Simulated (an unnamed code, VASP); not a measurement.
# Cross-check of MoSeS between VASP and the unnamed code, part 2 of 2

One calculation is typed for both programs; each brings its own data sets. How far apart do they land? Of the first pair: The structure shown is the start of the unnamed-code relaxation below; VASP solves that cell, so the two are compared at the walk's first step.

VASP 6.6.1 and the unnamed code.

So far: Set-up; the unnamed code: relaxation, PBE; VASP: single point, PBE, start cell, pair 1.

## Step 3: VASP: single point, PBE, start cell, pair 1 (continued)

Level of this step: PBE, no spin polarisation; plane waves and PAW (Mo_sv, Se, S) (VASP).

Numbers of over 12 decimals in the logs are rounded to 6 here.

OUTCAR, selected parts (step 3):

```text
ion  position               nearest neighbor table
   1  0.333  0.333  0.316-   3 2.47   3 2.47   3 2.47   2 2.47   2 2.47   2 2.47
   2  0.667  0.667  0.369-   1 2.47   1 2.47   1 2.47
   3  0.000  0.000  0.264-   1 2.47   1 2.47   1 2.47

  LATTYP: Found a hexagonal cell.
 ALAT       =     3.2886057064
 C/A-ratio  =     9.1655226230

 Subroutine GETGRP returns: Found  6 space group operations
 (whereof  6 operations were pure point group operations)

The static configuration has the point symmetry C_3v.

 Found     10 irreducible k-points:

   k-points           NKPTS =     10   k-points in BZ     NKDIM =     10   number of bands    NBANDS=     19

   dimension x,y,z NGX =    24 NGY =   24 NGZ =  200
   dimension x,y,z NGXF=    48 NGYF=   48 NGZF=  400

   ENCUT  =  400.0 eV  29.40 Ry    5.42 a.u.   5.36  5.36 49.15*2*pi/ulx,y,z

   NELECT =      26.0000    total number of electrons

 k-points in reciprocal lattice and weights: Automatic mesh
   0.00000000  0.00000000  0.00000000       0.016
   0.12500000  0.00000000  0.00000000       0.094
   0.25000000  0.00000000  0.00000000       0.094
   0.37500000  0.00000000  0.00000000       0.094
   0.50000000  0.00000000  0.00000000       0.047
   0.25000000  0.12500000  0.00000000       0.094
   0.37500000  0.12500000  0.00000000       0.188
   0.50000000  0.12500000  0.00000000       0.188
   0.50000000  0.25000000  0.00000000       0.094
  -0.37500000  0.25000000  0.00000000       0.094

 dipolmoment           0.000000      0.000000     -0.029911 electrons x Angstroem

 average (electrostatic) potential at core
       1 -84.9017       2 -61.3496       3 -94.4681

 E-fermi :  -2.3983

 k-point     1 :       0.0000    0.0000    0.0000
  band No.  band energies     occupation
    ...
     11      -3.3883      2.00000
     12      -3.3883      2.00000
     13      -3.1819      2.00000
     14      -2.5367      1.88186
     15      -2.5367      1.88185
     16       0.9610      0.00000
     17       0.9610      0.00000
     18       1.6311      0.00000
     19       2.2578      0.00000

 k-point     2 :       0.1250    0.0000    0.0000
  band No.  band energies     occupation
    ...
      9      -6.1077      2.00000
     10      -4.7858      2.00000
     11      -4.4182      2.00000
     12      -3.9633      2.00000
     13      -3.3224      2.00000
     14      -2.2014      0.03824
     15      -2.0101      0.00085
     16       0.1521      0.00000
     17       0.8190      0.00000
     18       1.9790      0.00000
    ...

 k-point     3 :       0.2500    0.0000    0.0000
  band No.  band energies     occupation
    ...
      9      -6.5665      2.00000
     10      -6.0261      2.00000
     11      -4.5595      2.00000
     12      -4.3433      2.00000
     13      -3.7617      2.00000
     14      -1.8250      0.00002
     15      -1.6839      0.00000
     16      -0.0226      0.00000
     17       0.7785      0.00000
     18       2.8283      0.00000
    ...

  Total        0.5325113      0.5325111      1.9741453      0.0000000      0.0000000     -0.0000000
  in kB        3.0221504      3.0221496     11.2038269      0.0000000      0.0000000     -0.0000000
  external PRESSURE =       5.7493756 kB  Pullay stress =       0.0000000 kB

  energy-cutoff  :      400.00
  volume of cell :      282.31
      direct lattice vectors                 reciprocal lattice vectors
     3.288606000  0.000000000  0.000000000     0.304080209 -0.175560811  0.000000000
     1.644303000  2.848016000  0.000000000     0.000000000  0.351121623  0.000000000
     0.000000000  0.000000000 30.141790000     0.000000000  0.000000000  0.033176530

 POSITION                                       TOTAL-FORCE (eV/Angst)
 -----------------------------------------------------------------------------------
      1.64430      0.94934      9.52875         0.000000      0.000000     -2.520564
      3.28861      1.89868     11.11420        -0.000000     -0.000000      1.921303
      0.00000      0.00000      7.94330        -0.000000     -0.000000      0.599261
 -----------------------------------------------------------------------------------
    total drift:                                0.000000     -0.000518     -0.000416

  FREE ENERGIE OF THE ION-ELECTRON SYSTEM (eV)
  ---------------------------------------------------
  free  energy   TOTEN  =       -19.9578368093 eV

  energy  without entropy=      -19.9452110293  energy(sigma->0) =      -19.95152392

 vacuum level on the upper side and lower side of the slab         2.158         2.736

 total charge
# of ion       s       p       d       tot
------------------------------------------
    1        2.286   6.201   3.904  12.391
    2        1.478   2.363   0.077   3.918
    3        1.365   2.297   0.000   3.661
--------------------------------------------------
tot          5.130  10.860   3.981  19.971

[... 3 further parts left out ...]
```

This run has no spin polarisation, so a moment on Mo, if there is one, isn't seen.

## Step 4: Differences

Known differences besides the potentials themselves: the unnamed code cuts the interaction across the vacuum, VASP repeats the sheet with a dipole correction (LDIPOL); the data sets hold 36 valence electrons in the unnamed code (on its default PAW (the set named soft_2) files) and 26 in VASP; the cutoff is 420 eV in the unnamed code and 400 eV in VASP. Total energies have different zeros and are not compared.

Forces (eV/Å; atoms numbered as in POSCAR):

| atom | unnamed code x, y, z | VASP x, y, z |
| --- | --- | --- |
| Mo1 | 0.000, 0.000, -2.476 | 0.000, 0.000, -2.521 |
| Se2 | 0.000, 0.000, 1.877 | 0.000, 0.000, 1.921 |
| S3 | 0.000, 0.000, 0.599 | 0.000, 0.000, 0.599 |

The forces differ by 21 meV/Å r.m.s., which is 2.0 % of the r.m.s. force of 1.075 eV/Å (both taken over all components). Where the cell holds vacuum, a pressure given here is an average over it and none of the material.

## Step 5: unnamed code: relaxation, PBE

This run makes the geometry at which the two programs are then compared.

The structure compared here is the end of the unnamed-code relaxation.

This is the run of step 2 again, met here at its other cell.

## Step 6: VASP: single point, PBE, relaxed cell, pair 2

The same cell, functional, mesh and smearing now go to VASP, with its own data sets.

File INCAR:

```
SYSTEM = MoSeS
PREC = Accurate
ENCUT = 400
EDIFF = 1E-06
NELM = 120
ISMEAR = -1
SIGMA = 0.05
LREAL = .FALSE.
ALGO = Normal
GGA = PE
NBANDS = 19
LASPH = .TRUE.
LORBIT = 11
LWAVE = .FALSE.
LCHARG = .FALSE.
ISIF = 2
LDIPOL = .TRUE.
IDIPOL = 3
DIPOL = 0.5 0.5 0.316
LVHAR = .TRUE.
GGA_COMPAT = .FALSE.
EFERMI = MIDGAP
NELMDL = -8
```

File POSCAR:

```
MoSeS
1.0
    3.2258205775      0.0000000028      0.0000000000
    1.6129102863      2.7936425696      0.0000000000
    0.0000000000      0.0000000000     30.1417896375
Mo Se S
1 1 1
Direct
    0.3333333333      0.3333333333      0.3133930200
    0.6666666667      0.6666666667      0.3726214565
    0.0000000000      0.0000000000      0.2623780324
```

File KPOINTS:

```
Automatic mesh
0
Gamma
8 8 1
0 0 0
```

PAW data sets: Mo_sv, Se and S (PBE family, release 64).

Started as:

```console
> mpirun -np 1 vasp_std
```

The program printed:

```text
[... set-up lines as in an earlier step ...]
 entering main loop
       N       E                     dE             d eps       ncg     rms          rms(c)
DAV:   1     0.133689196282E+03    0.13369E+03   -0.11595E+04   540   0.833E+02
DAV:   2    -0.100477348788E+02   -0.14374E+03   -0.14015E+03   548   0.197E+02
DAV:   3    -0.213205847193E+02   -0.11273E+02   -0.11193E+02   511   0.514E+01
DAV:   4    -0.214701970212E+02   -0.14961E+00   -0.14908E+00   511   0.644E+00
[...]
DAV:  27    -0.201465968427E+02   -0.10091E-05   -0.92878E-09   297   0.350E-04    0.155E-04
DAV:  28    -0.201465978696E+02   -0.10269E-05   -0.17889E-08   300   0.357E-04    0.163E-04
DAV:  29    -0.201465981594E+02   -0.28976E-06   -0.35144E-09   265   0.213E-04
   1 F= -.20146598E+02 E0= -.20142965E+02  d E =-.726728E-02
```

Hardware: 1 MPI rank of Intel Xeon Platinum 8259CL at 2.50GHz (Skylake/Cascade Lake), shared host.

From OUTCAR (step 6):

```text
  Total       -0.1057667     -0.1057667     -0.0632677      0.0000000     -0.0000000     -0.0000000
  in kB       -0.6238488     -0.6238488     -0.3731751      0.0000000     -0.0000000     -0.0000000
  external PRESSURE =      -0.5402909 kB  Pullay stress =       0.0000000 kB

 POSITION                                       TOTAL-FORCE (eV/Angst)
 -----------------------------------------------------------------------------------
      1.61291      0.93121      9.44623        -0.000000      0.000000     -0.018606
      3.22582      1.86243     11.23148         0.000000     -0.000000      0.026074
      0.00000      0.00000      7.90854         0.000000     -0.000000     -0.007468
 -----------------------------------------------------------------------------------
    total drift:                                0.000000      0.000000     -0.000172

  FREE ENERGIE OF THE ION-ELECTRON SYSTEM (eV)
  ---------------------------------------------------
  free  energy   TOTEN  =       -20.1465981594 eV

  energy  without entropy=      -20.1393308818  energy(sigma->0) =      -20.14296452

[... 1 part as in an earlier step ...]

[... 2 further parts left out ...]
[key lines of the parts left out:]
E-fermi :  -2.2974
```

## Step 7: Comparison

What differs besides the data sets and the points named for the pairs above, as far as they apply: the data sets hold 36 valence electrons in the unnamed code (on its default PAW (the set named soft_2) files) and 26 in VASP. Total energies have different zeros and are not compared.

Both answers:

| quantity | unnamed code | VASP | difference |
| --- | --- | --- | --- |
| gap on the k mesh (eV) | 0.271 | 0.271 | 0.000 |

The largest component of a force difference here is 36 meV/Å. A gap on the mesh is an upper bound, since the band edges may lie between its points. Where the cell holds vacuum, a pressure given here is an average over it and none of the material.

## Step 8: Outcome

```
r.m.s. force difference (single point, PBE, start cell, pair 1)   : 2.0 % of the r.m.s. force
r.m.s. force difference (single point, PBE, relaxed cell, pair 2) : 16 meV/Å
```

What this shows: The r.m.s. force difference is 16 meV/Å (single point, PBE, relaxed cell, pair 2), beyond the 12 meV/Å picked in this series as the mark of a large difference. The data sets hold unlike numbers of valence electrons (36 in the unnamed code and 26 in VASP), so part of the differences may come from the potentials. What causes the difference of the single point, PBE, relaxed cell, pair 2 pair stays open here. Such differences can come from data sets, numerical settings and the points named under the comparisons, not from the functional's error against experiment.

[Lines on the potential files, build, host, timing and source positions are cut from VASP's logs without a mark.]

[Logs are printed without paths, hosts, clocks, repeated set-up lines and the standing remarks that a program may print on its own settings, such as how far it seeks lower states.]

[Hosts, paths, dates, database ids (printed as entryN), source tags and the programs' standing remarks are cut or masked in the printed files.]

[VASP runs that did not converge can be left out without a line of their own.]
